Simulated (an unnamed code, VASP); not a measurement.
# CoH3 in two plane-wave programs

Aim: how closely do two programs agree when they are given the same cell, functional and k mesh? The cell is taken from a series of runs on this material, whose earlier steps may have relaxed, scaled, displaced or heated it; both programs get it as it stands.

Program: the unnamed code. Level of theory: plane waves, with VASP 6.6.1 beside it; PBE. Results are calculated unless marked as measured.

## 1. The structure

Symmetry: Pm-3m, No. 221, cubic system. The conventional cell has a = 2.611 Å, b = 2.611 Å, c = 2.611 Å, α = 90.00°, β = 90.00°, γ = 90.00°. Nearest to Co lie 12 H at 1.85 Å. Nearest to H lie 8 H at 1.85 Å and 4 Co at 1.85 Å. Farther neighbours are not listed.

Structure file:

```cif
data_structure
_symmetry_space_group_name_H-M 'Pm-3m'
_symmetry_Int_Tables_number 221
_cell_length_a 2.6113
_cell_length_b 2.6113
_cell_length_c 2.6113
_cell_angle_alpha 90.000
_cell_angle_beta 90.000
_cell_angle_gamma 90.000
_cell_volume 17.81
loop_
_atom_site_label
_atom_site_type_symbol
_atom_site_symmetry_multiplicity
_atom_site_Wyckoff_symbol
_atom_site_fract_x
_atom_site_fract_y
_atom_site_fract_z
_atom_site_occupancy
Co1 Co 1 a 0.00000 0.00000 0.00000 1
H1 H 3 c 0.50000 0.50000 0.00000 1
```

## 2. The unnamed code: single point, PBE

The unnamed code runs on its default PAW (the set named soft_2) files.

A single point takes one fixed geometry, so differences don't come from the geometry; what else differs is listed under the comparison.

File input.yaml:

```yaml
crystal:
  lattice:
    - [2.611335, 0.0, 0.0]
    - [0.0, 2.611335, 0.0]
    - [0.0, 0.0, 2.611335]
  atoms:
    - { symbol: Co, position: [0.0, 0.0, 0.0], spin: 2.0 }
    - { symbol: H, position: [0.5, 0.5, 0.0] }
    - { symbol: H, position: [0.5, 0.0, 0.5] }
    - { symbol: H, position: [0.0, 0.5, 0.5] }
magnetization:
  spin_polarized: true
kpoints:
  mp_grid: { grid: [9, 9, 9] }
  band_path:
    path:
      - [[0.0, 0.0, 0.0], [0.0, 0.5, 0.0], [0.5, 0.5, 0.0], [0.0, 0.0, 0.0], [0.5, 0.5, 0.5], [0.0, 0.5, 0.0]]
      - [[0.5, 0.5, 0.0], [0.5, 0.5, 0.5]]
    npoints: 11
scf:
  occupations: { method: fermi_dirac, width: 0.05 }
  n_extra_bands: 8
hamiltonian:
  xc: pbe
  pseudopotentials: { kind: paw }
output:
  forces: true
  stress: true
  populations: true
  write_bands: true
  write_density: true
  write_potential: true
  elf: true
  volumetric_format: npy
```

Started as:

```bash
$ dft run input.yaml --threads 2 --pin off --max-ram 5120MiB --backend cpu --events-out ev --progress --plain --runs-dir out
```

Numbers of over 12 decimals in the logs are rounded to 6 here.

The program printed:

```text
scf.n_extra_bands = 8 over 10 filled bands (N_el = 20.0): the run solves 18 bands
Engine: dft, aarch64-unknown-linux-gnu
Pseudopotentials: kind: paw
Pseudopotential: Co, paw, valence charge 17, recommended cutoff 420 eV (normal), Co.paw
Pseudopotential: H, paw, valence charge 1, recommended cutoff 420 eV (normal), H.paw
Functional definition: PBE
  parameter kappa = 0.804
  parameter beta = 0.066725
  exchange = pbe_x(kappa = kappa, mu = beta*pi^2/3)
  correlation = pbe_c(beta = beta)
Crystal: 4 atoms, lattice volume = 17.807 Å³
Basis set: ecut = 420 eV, 365 PW (Γ), exchange–correlation on 36×36×36 points (8 copies of the dense FFT grid, shifted against one another)
Bands: 18, of which v1, the nominal top of the filled ones, is band 10 counted from 1 (9 counted from 0)
Symmetry: 48 space group operations
Space group: Pm-3m (ITA 221), of the structure as read, at distance tolerance 2.6e-5 Å
Magnetic group: BNS 221.92 (UNI 1594), of the structure as read, at distance tolerance 2.6e-5 Å
k-points: 35 of 729
Non-local potential: Co, projectors of the file, l = 0: 3, l = 1: 2, l = 2: 3, l = 3: 1
Non-local potential: H, projectors of the file, l = 0: 2, l = 1: 1
PAW form: soft (Blöchl's): semilocal exchange-correlation on the pseudo side does not see the compensation charge
PAW one-centre angular grid: Co, 590 points (default); XC on 64 Gauss nodes
PAW one-centre angular grid: H, 110 points (default); XC on 64 Gauss nodes
Initial density: superposition of atomic densities (chi_scale 0.1, normalization cell)
Starting moments: Σ|m| = 2 μB on 1 of 4 sites
Initial wavefunctions: pseudopotential atomic-orbital guess
Functional: x = pbe(κ = 0.804, μ = 0.219515), c = pbe(β = 0.066725)
SCF iter   1: F=—  HF=-5172.487945 eV  |F-HF|=—  |Δ(HF+E_count)|=         —  Δρ=2.69e-1 (↑2.69e-1 ↓1.34e-1)  dr2=2.62e0  dr2_m=6.35e0  M=0.118 μB ∫|m|=0.211 μB  β_m=0.30  ethr=3.10e-3  ⟨swp⟩=4.1  Hψ=5228  notcnv=0  defer=19
Mixer restart at iter 1: flushing history
preconditioner: auto → none  [metal: Δε(μ)=0.076 eV  Ē_g=16.029 eV  σ=0.050 eV  W_gap=0.36  n_scr=6 (ndim 8)  ℏωp=30.5 eV  f_vac=0.000  D(μ)=0.83/eV (n_scr^D=6)  sad-step TF]
SCF iter   2: F=—  HF=-5171.408544 eV  |F-HF|=—  |Δ(HF+E_count)|=    1.08e0  Δρ=1.38e-1 (↑1.37e-1 ↓1.38e-1)  dr2=1.05e-1  dr2_m=3.04e0  M=0.138 μB ∫|m|=0.220 μB  β_m=0.52  ethr=3.10e-3  ⟨swp⟩=2.3  Hψ=2582  notcnv=0  defer=149
SCF iter   3: F=—  HF=-5173.461944 eV  |F-HF|=—  |Δ(HF+E_count)|=    2.05e0  Δρ=1.33e-1 (↑1.33e-1 ↓3.96e-2)  dr2=3.04e0  dr2_m=4.03e-1  M=0.067 μB ∫|m|=0.119 μB  β_m=0.43  ethr=5.23e-4  ⟨swp⟩=3.0  Hψ=3081  notcnv=0  defer=148
SCF iter   4: F=—  HF=-5172.674513 eV  |F-HF|=—  |Δ(HF+E_count)|=   7.87e-1  Δρ=2.21e-2 (↑2.84e-3 ↓2.21e-2)  dr2=5.72e-2  dr2_m=1.74e-2  M=0.033 μB ∫|m|=0.061 μB  β_m=0.72  ethr=5.23e-4  ⟨swp⟩=3.0  Hψ=3245  notcnv=0  defer=148
SCF iter   5: F=—  HF=-5172.756674 eV  |F-HF|=—  |Δ(HF+E_count)|=   8.22e-2  Δρ=1.50e-2 (↑1.15e-2 ↓1.50e-2)  dr2=7.51e-2  dr2_m=6.01e-4  M=0.012 μB ∫|m|=0.024 μB  β_m=0.86  ethr=2.86e-4  ⟨swp⟩=2.7  Hψ=2700  notcnv=0  defer=148
SCF iter   6: F=—  HF=-5172.752531 eV  |F-HF|=—  |Δ(HF+E_count)|=   4.14e-3  Δρ=2.59e-3 (↑2.59e-3 ↓2.14e-3)  dr2=2.81e-3  dr2_m=9.66e-6  M=0.002 μB ∫|m|=0.003 μB  β_m=0.78  ethr=2.86e-4  ⟨swp⟩=2.1  Hψ=1936  notcnv=0  defer=148
SCF iter   7: F=—  HF=-5172.752638 eV  |F-HF|=—  |Δ(HF+E_count)|=   1.07e-4  Δρ=9.05e-4 (↑9.05e-4 ↓3.31e-4)  dr2=1.52e-4  dr2_m=1.53e-5  M=0.001 μB ∫|m|=0.003 μB  β_m=0.89  ethr=1.41e-5  ⟨swp⟩=1.0  Hψ=1700  notcnv=0  defer=148
SCF iter   8: F=—  HF=-5172.752636 eV  |F-HF|=—  |Δ(HF+E_count)|=   2.80e-6  Δρ=2.85e-4 (↑2.85e-4 ↓8.20e-5)  dr2=1.77e-5  dr2_m=1.95e-6  M=0.000 μB ∫|m|=0.001 μB  β_m=0.92  ethr=7.62e-7  ⟨swp⟩=1.2  Hψ=1300  notcnv=0  defer=148
SCF iter   9: F=—  HF=-5172.752635 eV  |F-HF|=—  |Δ(HF+E_count)|=   9.43e-7  Δρ=4.24e-5 (↑4.24e-5 ↓3.94e-5)  dr2=1.04e-6  dr2_m=8.72e-10  M=0.000 μB ∫|m|=0.000 μB  β_m=0.96  ethr=8.83e-8  ⟨swp⟩=1.5  Hψ=1358  notcnv=0  defer=148
SCF iter  10: F=—  HF=-5172.752635 eV  |F-HF|=—  |Δ(HF+E_count)|=   7.00e-8  Δρ=4.61e-6 (↑4.10e-6 ↓4.61e-6)  dr2=1.04e-8  dr2_m=3.16e-11  M=0.000 μB ∫|m|=0.000 μB  β_m=0.97  ethr=5.20e-9  ⟨swp⟩=1.6  Hψ=1436  notcnv=0  defer=148
SCF iter  11: F=-5172.752635 eV  HF=-5172.752635 eV  |F-HF|=2.77e-9  |Δ(HF+E_count)|=  7.47e-10  Δρ=2.81e-6 (↑2.43e-6 ↓2.81e-6)  dr2=3.19e-9  dr2_m=7.52e-12  M=0.000 μB ∫|m|=0.000 μB  ethr=5.22e-11  ⟨swp⟩=8.4  Hψ=6759  notcnv=0
SCF 1 converged in 11 iterations: F = -5172.752635 eV  dr2 = 3.19e-9
  greatest PAW one-centre occupation: 1.000 electrons in one spin orbital (limit 2), on the Co atom at site 0 (counted from 0), in its partial waves of l = 1
WARN: the starting moments were not kept: the SCF closed with an absolute magnetisation of 4.0e-6 μB, where they sum to 2 μB in size (1 site). That is at most 0.1 of that sum. Measured as dr2_m measures the in/out step, that magnetisation stands 3.4e-11 eV from none, at or under the dr2_threshold of 1.0e-7 eV: it is no larger than a step whose dr2_m would equal this threshold. The system may hold no moment; this SCF  [...]
NSCF: frozen V_eff on 68 k-points
SCF converged after 11 iterations
Magnetization: 0.0000 μB (10.0000 up, 10.0000 down)
Absolute magnetization: 0.0000 μB (∫|ρ↑−ρ↓|, with the PAW one-centre terms)
Spin contamination: 0.0000 ħ² per cell (⟨S²⟩ above its minimum at these occupations)
Per-site moments (μB) at R_I (Å): [(3.2281553216498935e-6, 0.761678), (-1.3533476575478982e-7, 0.761678), (-1.353347658669248e-7, 0.761678), (-1.353347657449115e-7, 0.761678)]
Free energy (F): -5172.752635 eV
Harris-Foulkes:  -5172.752635 eV  (|F-HF|=2.77e-9)
Internal energy: -5172.746405 eV  (E = F + TS)
E sigma→0 (E₀):  -5172.749520 eV
Entropy (-TS):   -0.006229 eV (-1.557 meV/atom)
Fermi energy:    13.852854 eV
--- Per-component energies (eV) ---
  E_band       = -314.809271
  E_kinetic    = 496.102582
  E_local      = -3396.429240  (includes V_loc(G=0)·N_el)
  E_nonlocal   = 460.388737
  E_hartree    = 1429.530664
  E_xc         = -186.994591
  E_vxc        = -241.707357  (∫ρ·V_xc dr)
  E_paw        = -1517.616553  (= ΣΔE_a)
  E_vpaw       = -492.218690  (= ΣTr[D̂ρ^β])
  E_aug_tail   = -0.002377  (compensation charges beyond the density's cutoff)
  E_ewald      = -2457.725628
  E_smearing   = -0.006229  (= −TS)
  E_closure    = 0.000000  (closes the sum)
  Σ components = -5172.752635   (vs F -5172.752635, Δ=0.00e0)
--- Forces (eV/Å), atoms counted from 1 ---
  atom   1  Co    -0.00000000     0.00000000     0.00000000
  atom   2  H      0.00000000    -0.00000000     0.00000000
  atom   3  H     -0.00000000    -0.00000000    -0.00000000
  atom   4  H      0.00000000     0.00000000     0.00000000
  max |Σ_I F_I| component: 2.54e-30 eV/Å
--- Stress (GPa, compression-positive) ---
        0.336745       0.000000       0.000000
       -0.000000       0.336745       0.000000
        0.000000       0.000000       0.336745
  P = ⅓ Tr σ = 0.3367 GPa (3.367 kbar)
--- Band table (eV; the first three rows and the last of 70) ---
  k-point 0 ↑: bands = [... 6 lower, 9.1435, 12.9613, 12.9613, 12.9613, 19.6959, 19.6959, 24.1741, 24.1741, ... 4 higher]
  k-point 1 ↑: bands = [... 6 lower, 9.2815, 12.8234, 12.8234, 12.9710, 18.2268, 19.4663, 24.5879, 24.5879, ... 4 higher]
  k-point 2 ↑: bands = [... 6 lower, 9.6612, 12.4971, 12.4971, 12.9957, 16.0197, 18.8461, 25.7455, 25.7455, ... 4 higher]
  k-point 34 ↓: bands = [... 6 lower, 7.5974, 13.4170, 13.4170, 16.0816, 17.3943, 17.3943, 19.5934, 19.8960, ... 4 higher]
--- Löwdin populations: 4 sites ---
  site symbol       q [e]    m [muB]
     0     Co     16.5435     0.0000
     1      H      1.1071    -0.0000
     2      H      1.1071    -0.0000
     3      H      1.1071    -0.0000
  spilling = 0.006762 (of n_electrons = 20.000000)
```

Wall time 2.3 s (2 threads of Arm Neoverse V1, shared host).

## 3. VASP: single point, PBE

The same cell, functional, mesh and smearing now go to VASP, with its own data sets.

Lines of VASP's logs that name or quote its potential files are left out.

File INCAR:

```
SYSTEM = CoH3
PREC = Accurate
ENCUT = 600
EDIFF = 1E-06
NELM = 200
ISMEAR = -1
SIGMA = 0.05
LREAL = .FALSE.
ALGO = Normal
GGA = PE
NBANDS = 14
ISPIN = 2
MAGMOM = 0 -0 -0 -0
LASPH = .TRUE.
LMAXMIX = 4
LORBIT = 11
LWAVE = .FALSE.
LCHARG = .FALSE.
ISIF = 2
GGA_COMPAT = .FALSE.
```

File POSCAR:

```
CoH3
1.0
    2.6113350000      0.0000000000      0.0000000000
    0.0000000000      2.6113350000      0.0000000000
    0.0000000000      0.0000000000      2.6113350000
Co H
1 3
Direct
    0.0000000000      0.0000000000      0.0000000000
    0.5000000000      0.5000000000      0.0000000000
    0.5000000000      0.0000000000      0.5000000000
    0.0000000000      0.5000000000      0.5000000000
```

File KPOINTS:

```
Automatic mesh
0
Gamma
9 9 9
0 0 0
```

Potentials, in the order of the species: Co and H (PBE family, release 64).

Started as:

```bash
$ mpirun -np 1 vasp_std
```

The program printed:

```text
[banner, memory and clock lines left out]
running    1 mpi-ranks, on    1 nodes
 distrk:  each k-point on    1 cores,    1 groups
 distr:  one band on    1 cores,    1 groups

 POSCAR found type information on POSCAR CoH
 POSCAR found :  2 types and       4 ions
 LDA part: xc-table for (Slater+PW92), standard interpolation
 POSCAR, INCAR and KPOINTS ok, starting setup
 FFT: planning ... GRIDC
 FFT: planning ... GRID_SOFT
 FFT: planning ... GRID
 WAVECAR not read
 entering main loop
       N       E                     dE             d eps       ncg     rms          rms(c)
DAV:   1     0.385810349601E+02    0.38581E+02   -0.59391E+03  1992   0.111E+03
DAV:   2    -0.159995300240E+02   -0.54581E+02   -0.49367E+02  2134   0.195E+02
DAV:   3    -0.179938947527E+02   -0.19944E+01   -0.19791E+01  2452   0.402E+01
DAV:   4    -0.180141256007E+02   -0.20231E-01   -0.20227E-01  2346   0.362E+00
DAV:   5    -0.180148361252E+02   -0.71052E-03   -0.71052E-03  2636   0.682E-01    0.146E+01
DAV:   6    -0.180616560406E+02   -0.46820E-01   -0.39202E+01  2470   0.751E+01    0.108E+01
DAV:   7    -0.162324977743E+02    0.18292E+01   -0.15336E+01  2458   0.458E+01    0.300E+00
DAV:   8    -0.162019183013E+02    0.30579E-01   -0.16307E-01  2570   0.381E+00    0.821E-01
DAV:   9    -0.162005843728E+02    0.13339E-02   -0.10764E-02  2750   0.754E-01    0.230E-01
DAV:  10    -0.162004414494E+02    0.14292E-03   -0.88807E-04  2694   0.275E-01    0.613E-02
DAV:  11    -0.162004321167E+02    0.93326E-05   -0.39304E-05  2398   0.880E-02    0.116E-02
DAV:  12    -0.162004320482E+02    0.68578E-07   -0.36048E-07  1594   0.525E-03
   1 F= -.16200432E+02 E0= -.16197358E+02  d E =-.614816E-02  mag=     0.0000
```

OUTCAR, selected parts (step 3):

```text
ion  position               nearest neighbor table
   1  0.000  0.000  0.000-   2 1.85   3 1.85   4 1.85   3 1.85   4 1.85   2 1.85   4 1.85   4 1.85
                             2 1.85   3 1.85   3 1.85   2 1.85
   2  0.500  0.500  0.000-   1 1.85   1 1.85   1 1.85   1 1.85
   3  0.500  0.000  0.500-   1 1.85   1 1.85   1 1.85   1 1.85
   4  0.000  0.500  0.500-   1 1.85   1 1.85   1 1.85   1 1.85

  LATTYP: Found a simple cubic cell.
 ALAT       =     2.6113350000

 Subroutine GETGRP returns: Found 48 space group operations
 (whereof 48 operations were pure point group operations)

The static configuration has the point symmetry O_h .

 Found     35 irreducible k-points:

   k-points           NKPTS =     35   k-points in BZ     NKDIM =     35   number of bands    NBANDS=     14

   dimension x,y,z NGX =    24 NGY =   24 NGZ =   24
   dimension x,y,z NGXF=    48 NGYF=   48 NGZF=   48

   ENCUT  =  600.0 eV  44.10 Ry    6.64 a.u.   5.22  5.22  5.22*2*pi/ulx,y,z

   NELECT =      12.0000    total number of electrons

 k-points in reciprocal lattice and weights: Automatic mesh
   0.00000000  0.00000000  0.00000000       0.001
   0.11111111  0.00000000  0.00000000       0.008
   0.22222222  0.00000000  0.00000000       0.008
   0.33333333  0.00000000  0.00000000       0.008
   0.44444444  0.00000000  0.00000000       0.008
   0.11111111  0.11111111  0.00000000       0.016
   0.22222222  0.11111111  0.00000000       0.033
   0.33333333  0.11111111  0.00000000       0.033
   0.44444444  0.11111111  0.00000000       0.033
[...]
0.44444444  0.44444444  0.33333333       0.033
   0.44444444  0.44444444  0.44444444       0.011

 average (electrostatic) potential at core
       1 -80.6027       2 -29.8663       3 -29.8663       4 -29.8663

 E-fermi :   8.2901

 spin component 1
 k-point     1 :       0.0000    0.0000    0.0000
  band No.  band energies     occupation
    ...
      2       3.6169      1.00000
      3       3.6169      1.00000
      4       7.3945      1.00000
      5       7.3945      1.00000
      6       7.3945      1.00000
      7      14.1566      0.00000
      8      14.1566      0.00000
      9      18.6921      0.00000
     10      18.6921      0.00000
     11      18.6921      0.00000
    ...

 k-point     2 :       0.1111    0.0000    0.0000
  band No.  band energies     occupation
    ...
      2       3.5533      1.00000
      3       3.7538      1.00000
      4       7.2584      1.00000
      5       7.2584      1.00000
      6       7.4040      1.00000
      7      12.6870      0.00000
      8      13.9292      0.00000
      9      19.1065      0.00000
     10      19.1065      0.00000
     11      19.3643      0.00000
    ...

 k-point     3 :       0.2222    0.0000    0.0000
  band No.  band energies     occupation
    ...
      2       3.1538      1.00000
      3       4.1305      1.00000
      4       6.9360      1.00000
      5       6.9360      1.00000
      6       7.4283      1.00000
      7      10.4703      0.00000
      8      13.3147      0.00000
      9      20.2684      0.00000
     10      20.2684      0.00000
     11      20.3059      0.00000
    ...

 k-point     4 :       0.3333    0.0000    0.0000
  band No.  band energies     occupation
    ...
      2       1.9915      1.00000
      3       4.6280      1.00000
      4       6.6012      1.00000
      5       6.6012      1.00000
      6       7.4561      1.00000
      7       9.1342      0.00000
      8      12.5331      0.00000
      9      21.4050      0.00000
     10      22.0099      0.00000
     11      22.0099      0.00000
    ...

 k-point     5 :       0.4444    0.0000    0.0000
  band No.  band energies     occupation
    ...
      2       0.2266      1.00000
      3       5.0112      1.00000
      4       6.3976      1.00000
      5       6.3976      1.00000
      6       7.4742      1.00000
      7       8.7173      0.00019
      8      11.9585      0.00000
      9      22.6716      0.00000
     10      24.1166      0.00000
     11      24.1166      0.00000
    ...

 k-point     6 :       0.1111    0.1111    0.0000
  band No.  band energies     occupation
    ...
      2       3.6160      1.00000
      3       3.7773      1.00000
      4       7.0910      1.00000
      5       7.2415      1.00000
      6       7.3007      1.00000
      7      12.3041      0.00000
      8      13.1382      0.00000
      9      18.1029      0.00000
     10      19.5136      0.00000
     11      21.3324      0.00000
    ...

  Total        0.0070870      0.0070870      0.0070870     -0.0000000     -0.0000000      0.0000000
  in kB        0.6376566      0.6376566      0.6376566     -0.0000000     -0.0000000      0.0000000
  external PRESSURE =       0.6376566 kB  Pullay stress =       0.0000000 kB

  energy-cutoff  :      600.00
  volume of cell :       17.81
      direct lattice vectors                 reciprocal lattice vectors
     2.611335000  0.000000000  0.000000000     0.382945888  0.000000000  0.000000000
     0.000000000  2.611335000  0.000000000     0.000000000  0.382945888  0.000000000
     0.000000000  0.000000000  2.611335000     0.000000000  0.000000000  0.382945888

 POSITION                                       TOTAL-FORCE (eV/Angst)
 -----------------------------------------------------------------------------------
      0.00000      0.00000      0.00000         0.000000      0.000000      0.000000
      1.30567      1.30567      0.00000         0.000000      0.000000      0.000000
      1.30567      0.00000      1.30567         0.000000      0.000000      0.000000
      0.00000      1.30567      1.30567         0.000000      0.000000      0.000000
 -----------------------------------------------------------------------------------
    total drift:                                0.000000      0.000000      0.000000

  FREE ENERGIE OF THE ION-ELECTRON SYSTEM (eV)
  ---------------------------------------------------
  free  energy   TOTEN  =       -16.2004320482 eV

  energy  without entropy=      -16.1942838873  energy(sigma->0) =      -16.19735797

 total charge
# of ion       s       p       d       tot
------------------------------------------
    1        0.404   0.594   7.522   8.520
    2        0.476   0.030   0.000   0.506
    3        0.476   0.030   0.000   0.506
    4        0.476   0.030   0.000   0.506
--------------------------------------------------
tot          1.832   0.685   7.522  10.039

 magnetization (x)
# of ion       s       p       d       tot
------------------------------------------
    1        0.000   0.000   0.000   0.000
    2        0.000  -0.000   0.000   0.000
    3        0.000  -0.000   0.000   0.000
    4        0.000  -0.000   0.000   0.000
--------------------------------------------------
tot          0.000  -0.000   0.000   0.000

[... 1 further part left out ...]
```

This run allows spin, but its moments start at zero, where symmetry between the spins tends to hold them, although Co can carry a moment.

## 4. Differences

Known differences besides the potentials themselves: the data sets hold 20 valence electrons in the unnamed code (on its default PAW (the set named soft_2) files) and 12 in VASP; the cutoff is 420 eV in the unnamed code and 600 eV in VASP. Total energies have different zeros and are not compared.

The two programs side by side:

```tsv
quantity	unnamed code	VASP	difference
pressure (GPa)	0.34	0.06	+0.27
```

## 5. Summary of results

```yaml
difference_in_pressure_single_point_pbe: 0.27 GPa
```

**Reading.** The difference in pressure is 0.27 GPa (single point, PBE), within the 1 GPa picked in this series as the mark of a large difference. The data sets hold unlike numbers of valence electrons (20 in the unnamed code and 12 in VASP), so part of the differences may come from the potentials. How closely two codes agree says nothing of how well the functional describes the real material.

[Lines on the potential files, build, host, timing and source positions are cut from VASP's logs without a mark.]

[Logs are printed without paths, hosts, clocks, repeated set-up lines and the standing remarks that a program may print on its own settings, such as how far it seeks lower states.]

[Hosts, paths, dates, database ids (printed as entryN), source tags and the programs' standing remarks are cut or masked in the printed files.]

[VASP runs that did not converge can be left out without a line of their own.]
